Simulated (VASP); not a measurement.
# LaTl3 (Pm-3m) in VASP: further runs

The runs below take LaTl3 through electric field gradients, with PBEsol.

All numbers are computed with VASP 6.6.1; they aren't measurements. Logs are shortened: lines on timing, memory, paths and dates and some standing lists are left out, and cuts for length are marked.

### Step 1. The cell of the first run

The structure is cubic, space group Pm-3m (No. 221). The conventional cell has a = 4.701 Å, b = 4.701 Å, c = 4.701 Å, α = 90.00°, β = 90.00°, γ = 90.00°. La (site symmetry m-3m) has 12 Tl at 3.32 Å within 4.4 Å. Within 4.4 Å of Tl (site symmetry 4/mmm) lie 4 La at 3.32 Å and 8 Tl at 3.32 Å.

### Step 2. Electric field gradients, PBEsol (25.97 Å³/atom)

The input, INCAR:

```
SYSTEM = LaTl3
ALGO     = Normal         ! electronic algorithm
EDIFF    = 1E-8           ! SCF threshold, eV
ENCUT    = 520            ! plane-wave cutoff, eV
GGA      = PS             ! functional
ISIF     = 2              ! what is computed and relaxed
ISMEAR   = -1             ! smearing method
LASPH    = .True.         ! aspherical terms in the spheres
LCHARG   = .False.        ! write CHGCAR
LEFG     = .True.       
LREAL    = .False.        ! projectors in reciprocal space
LWAVE    = .False.        ! write WAVECAR
NBANDS   = 33             ! bands
NELM     = 60             ! most SCF steps
PREC     = Accurate       ! precision mode
SIGMA    = 0.05           ! smearing width, eV
```

The input, KPOINTS:

```
k-points
0
Gamma
  8 8 8
  0 0 0
```

The input, POSCAR:

```
LaTl3
1.0
    4.7010337357      0.0000000000      0.0000000000
    0.0000000000      4.7010337357      0.0000000000
    0.0000000000      0.0000000000      4.7010337357
La Tl
1 3
Direct
    0.0000000000      0.0000000000      0.0000000000
    0.0000000000      0.5000000000      0.5000000000
    0.5000000000      0.0000000000      0.5000000000
    0.5000000000      0.5000000000      0.0000000000
```

Potentials or basis: VASP PAW PBE potentials, release 64 (La, Tl_d).

The run is started by

```console
> cat potpaw_PBE.64/La/POTCAR potpaw_PBE.64/Tl_d/POTCAR > POTCAR
> mpirun -np 1 vasp_std > vasp.out
```

OUTCAR:

```text
SYSTEM = LaTl3
   EDIFF = 1E-8
   ENCUT = 520
   GGA = PS
   ISIF = 2
   ISMEAR = -1
   LASPH = .True.
   LREAL = .False.
   NELM = 60
   PREC = Accurate

 ion  position               nearest neighbor table
   1  0.000  0.000  0.000-   2 3.32   3 3.32   4 3.32   2 3.32   3 3.32   2 3.32   4 3.32   2 3.32
                             3 3.32   4 3.32   3 3.32   4 3.32
   2  0.000  0.500  0.500-   1 3.32   3 3.32   4 3.32   1 3.32   4 3.32   1 3.32   3 3.32   1 3.32
                             3 3.32   4 3.32   4 3.32   3 3.32
   3  0.500  0.000  0.500-   1 3.32   2 3.32   4 3.32   1 3.32   4 3.32   2 3.32   4 3.32   4 3.32
                             1 3.32   2 3.32   1 3.32   2 3.32
   4  0.500  0.500  0.000-   1 3.32   2 3.32   3 3.32   2 3.32   3 3.32   1 3.32   3 3.32   3 3.32
                             1 3.32   2 3.32   2 3.32   1 3.32

  LATTYP: Found a simple cubic cell.
 ALAT       =     4.7010337357

  Lattice vectors:

 A1 = (   4.7010337357,   0.0000000000,   0.0000000000)
 A2 = (   0.0000000000,   4.7010337357,   0.0000000000)
 A3 = (   0.0000000000,   0.0000000000,   4.7010337357)

Analysis of symmetry for initial positions (statically):
=====================================================================
 Subroutine PRICEL returns:
 Original cell was already a primitive cell.

 Routine SETGRP: Setting up the symmetry group for a
 simple cubic supercell.

 Subroutine GETGRP returns: Found 48 space group operations
 (whereof 48 operations were pure point group operations)
 out of a pool of 48 trial point group operations.

The static configuration has the point symmetry O_h .

Analysis of symmetry for dynamics (positions and initial velocities):
=====================================================================
 Subroutine PRICEL returns:
 Original cell was already a primitive cell.

 Routine SETGRP: Setting up the symmetry group for a
 simple cubic supercell.

 Subroutine GETGRP returns: Found 48 space group operations
 (whereof 48 operations were pure point group operations)
 out of a pool of 48 trial point group operations.

The dynamic configuration has the point symmetry O_h .

 Subroutine INISYM returns: Found 48 space group operations
 (whereof 48 operations are pure point group operations),
 and found     1 'primitive' translations

----------------------------------------------------------------------------------------

                                     Primitive cell

  volume of cell :     103.8915

  direct lattice vectors                    reciprocal lattice vectors
     4.701033736  0.000000000  0.000000000     0.212719171  0.000000000  0.000000000
     0.000000000  4.701033736  0.000000000     0.000000000  0.212719171  0.000000000
     0.000000000  0.000000000  4.701033736     0.000000000  0.000000000  0.212719171

  length of vectors
     4.701033736  4.701033736  4.701033736     0.212719171  0.212719171  0.212719171

  position of ions in fractional coordinates (direct lattice)
     0.000000000  0.000000000  0.000000000
     0.000000000  0.500000000  0.500000000
     0.500000000  0.000000000  0.500000000
     0.500000000  0.500000000  0.000000000

  ion indices of the primitive-cell ions
   primitive index   ion index
                 1           1
                 2           2
                 3           3
                 4           4

----------------------------------------------------------------------------------------

 KPOINTS: k-points

Automatic generation of k-mesh.
 Grid dimensions read from file:
 generate k-points for:    8    8    8

 Generating k-lattice:

  Cartesian coordinates                     Fractional coordinates (reciprocal lattice)
     0.026589896  0.000000000  0.000000000     0.125000000  0.000000000  0.000000000
     0.000000000  0.026589896  0.000000000     0.000000000  0.125000000  0.000000000
[... 45 lines left out ...]
   ions per type =               1   3
   NGX,Y,Z   is equivalent  to a cutoff of  12.73, 12.73, 12.73 a.u.
   NGXF,Y,Z  is equivalent  to a cutoff of  25.46, 25.46, 25.46 a.u.
 SYSTEM =  LaTl3
   PREC   = accura    normal or accurate (medium, high low for compatibility)
   ISTART =      0    job   : 0-new  1-cont  2-samecut
   ICHARG =      2    charge: 1-file 2-atom 10-const
   ISPIN  =      1    spin polarized calculation?
   LNONCOLLINEAR =      F non collinear calculations
   LSORBIT =      F    spin-orbit coupling
   LASPH  =      T    aspherical Exc in radial PAW
   ENCUT  =  520.0 eV  38.22 Ry    6.18 a.u.   8.74  8.74  8.74*2*pi/ulx,y,z
   NELM   =     60;   NELMIN=  2; NELMDL= -5     # of ELM steps
   EDIFF  = 0.1E-07   stopping-criterion for ELM
   LREAL  =      F    real-space projection
   EDIFFG = 0.1E-06   stopping-criterion for IOM
   NSW    =      0    number of steps for IOM
   IBRION =     -1    ionic relax: 0-MD 1-quasi-New 2-CG
   NFREE  =      0    steps in history (QN), initial steepest desc. (CG)
   ISIF   =      2    stress and relaxation
   ISYM   =      2    0-nonsym 1-usesym 2-fastsym
   POTIM  = 0.5000    time-step for ionic-motion
   TEBEG  =    0.0;   TEEND  =   0.0 temperature during run
   PSTRESS=    0.0 pullay stress
   NELECT =      50.0000    total number of electrons
   NUPDOWN=      -1.0000    fix difference up-down
   EMIN   =  10.00;   EMAX   =-10.00  energy-range for DOS
   EFERMI =   0.00;   METHOD = LEGACY
   ISMEAR =    -1;   SIGMA  =   0.05  broadening in eV -4-tet -1-fermi 0-gaus
   EFERMI_NEDOS =   21; number of points for ismear=-14 and -15
   IALGO  =     38    algorithm
   IMIX   =      4    mixing-type and parameters
     AMIX     =   0.40;   BMIX     =  1.00
     AMIX_MAG =   1.60;   BMIX_MAG =  1.00
  volume/ion in A,a.u.               =      25.97       175.27
  Fermi-wavevector in a.u.,A,eV,Ry     =   1.282935  2.424396 22.394146  1.645923
  Thomas-Fermi vector in A             =   2.415218
   LORBIT       =      0    0 simple, 1 ext, 2 COOP (PROOUT), +10 PAW based schemes
   GGA     = PS    functional components
   LHFCALC =     F    Hartree Fock is set to
   AEXX    =    0.0000 exact exchange contribution
   IVDW    =     0    specifies the selected vdW correction
   LEPSILON=     F    determine dielectric tensor
   LRPA    =     F    only Hartree local field effects (RPA)
 non-spin polarized calculation
  energy-cutoff  :      520.00
  volume of cell :      103.89
 maximum number of plane-waves:      2829
 NGX is ok and might be reduce to    36
   NGX = 17   NGY = 17   NGZ = 17

 number of electron      49.9999987 magnetization

 Free energy of the ion-electron system (eV)
  ---------------------------------------------------
  ext. energy  EPLUGINS =         0.00000000
  ---------------------------------------------------
  free energy    TOTEN  =       -14.79664613 eV

  energy without entropy =      -14.77753564  energy(sigma->0) =      -14.78709089

 E-fermi :   8.4759     XC(G=0): -10.9848

 val. band max:        8.4391649112   @ k =   0.2500   0.1250   0.0000
 cond. band min:       8.4926362756   @ k =   0.2500   0.2500   0.1250
 fundamental gap:      0.0534713644
 Fermi energy:         8.4758715354

 k-point     1 :       0.0000    0.0000    0.0000
  band No.  band energies     occupation
      1     -24.0561      2.00000
      2      -7.8409      2.00000
      3      -7.8409      2.00000
      4      -7.8409      2.00000
      5      -3.4455      2.00000
      6      -3.4366      2.00000
[... 853 lines left out ...]
     32      10.7665      0.00000
     33      10.7843      0.00000

 [... further k-points ...]

------------------------ aborting loop because EDIFF is reached ----------------------------------------

  FORCE on cell =-STRESS in cart. coord.  units (eV):
  Direction    XX          YY          ZZ          XY          YZ          ZX
  --------------------------------------------------------------------------------------
  -------------------------------------------------------------------------------------
  Total        2.3303806      2.3303806      2.3303806      0.0000000     -0.0000000      0.0000000
  in kB       35.9382835     35.9382835     35.9382835      0.0000000     -0.0000000      0.0000000
  external PRESSURE =      35.9382835 kB  Pullay stress =       0.0000000 kB

 VOLUME and BASIS-vectors are now :
 -----------------------------------------------------------------------------
  energy-cutoff  :      520.00
  volume of cell :      103.89
      direct lattice vectors                 reciprocal lattice vectors
     4.701033736  0.000000000  0.000000000     0.212719171  0.000000000  0.000000000
     0.000000000  4.701033736  0.000000000     0.000000000  0.212719171  0.000000000
     0.000000000  0.000000000  4.701033736     0.000000000  0.000000000  0.212719171

 POSITION                                       TOTAL-FORCE (eV/Angst)
 -----------------------------------------------------------------------------------
      0.00000      0.00000      0.00000         0.000000      0.000000      0.000000
      0.00000      2.35052      2.35052         0.000000      0.000000      0.000000
      2.35052      0.00000      2.35052         0.000000      0.000000      0.000000
      2.35052      2.35052      0.00000         0.000000      0.000000      0.000000
 -----------------------------------------------------------------------------------
    total drift:                                0.000000      0.000000      0.000000

  FREE ENERGIE OF THE ION-ELECTRON SYSTEM (eV)
  ---------------------------------------------------
  free  energy   TOTEN  =       -14.7966461268 eV

  energy  without entropy=      -14.7775356446  energy(sigma->0) =      -14.78709089

 Electric field gradients (V/A^2)
---------------------------------------------------------------------
 ion       V_xx      V_yy      V_zz      V_xy      V_xz      V_yz
---------------------------------------------------------------------
   1       0.000     0.000    -0.000     0.000     0.000    -0.000
   2     273.046  -136.523  -136.523     0.000     0.000     0.000
   3    -136.523   273.046  -136.523    -0.000    -0.000     0.000
   4    -136.523  -136.523   273.046    -0.000    -0.000     0.000
---------------------------------------------------------------------

 Electric field gradients after diagonalization (V/A^2)
 (convention: |V_zz| > |V_xx| > |V_yy|)
----------------------------------------------------------------------
 ion       V_xx      V_yy      V_zz     asymmetry (V_yy - V_xx)/ V_zz
----------------------------------------------------------------------
   1      -0.000     0.000     0.000       1.439
   2    -136.523  -136.523   273.046       0.000
   3    -136.523  -136.523   273.046       0.000
   4    -136.523  -136.523   273.046       0.000
----------------------------------------------------------------------

           NMR quadrupolar parameters

 Cq : quadrupolar parameter    Cq=e*Q*V_zz/h
 eta: asymmetry parameters     (V_yy - V_xx)/ V_zz
 Q  : nuclear electric quadrupole moment in mb (millibarn)
----------------------------------------------------------------------
 ion       Cq(MHz)       eta       Q (mb)
----------------------------------------------------------------------
   1       0.000       1.439       1.000
   2       0.660       0.000       1.000
   3       0.660       0.000       1.000
   4       0.660       0.000       1.000
----------------------------------------------------------------------
```

Wall time 3.1 min (1 thread of Intel Xeon 8259CL, shared host); peak memory 0.28 GiB.

Results:

| Quantity | Value |
| --- | --- |
| Free energy | -14.7966 eV |
| Pressure | 3.6 GPa |
| Band gap on the k mesh | zero (bands 25 and 26 overlap by 1.59 eV) |
| Largest electric field gradient by atom | La -0.0; Tl +273.0 V/Å² |

Electric field gradients, principal values (V/Å²):
| atom | least | middle | greatest (by size) |
| --- | --- | --- | --- |
| 1 La | 0.000 | 0.000 | 0.000 |
| 2 Tl | -136.523 | -136.523 | 273.046 |
| 3 Tl | -136.523 | -136.523 | 273.046 |
| 4 Tl | -136.523 | -136.523 | 273.046 |

Caveat: the cell stands under pressure; without QUAD_EFG the Cq values of the log hold for a quadrupole moment of 1 mb, not for the nuclei; the PAW data sets were made with another functional, which shifts forces and pressure a little; spin-orbit coupling is left out, which moves the levels of the heavy elements.

(Continued in part 2 of 2.)

The gap in the log of VASP goes by the Fermi energy; the results here count the filled bands.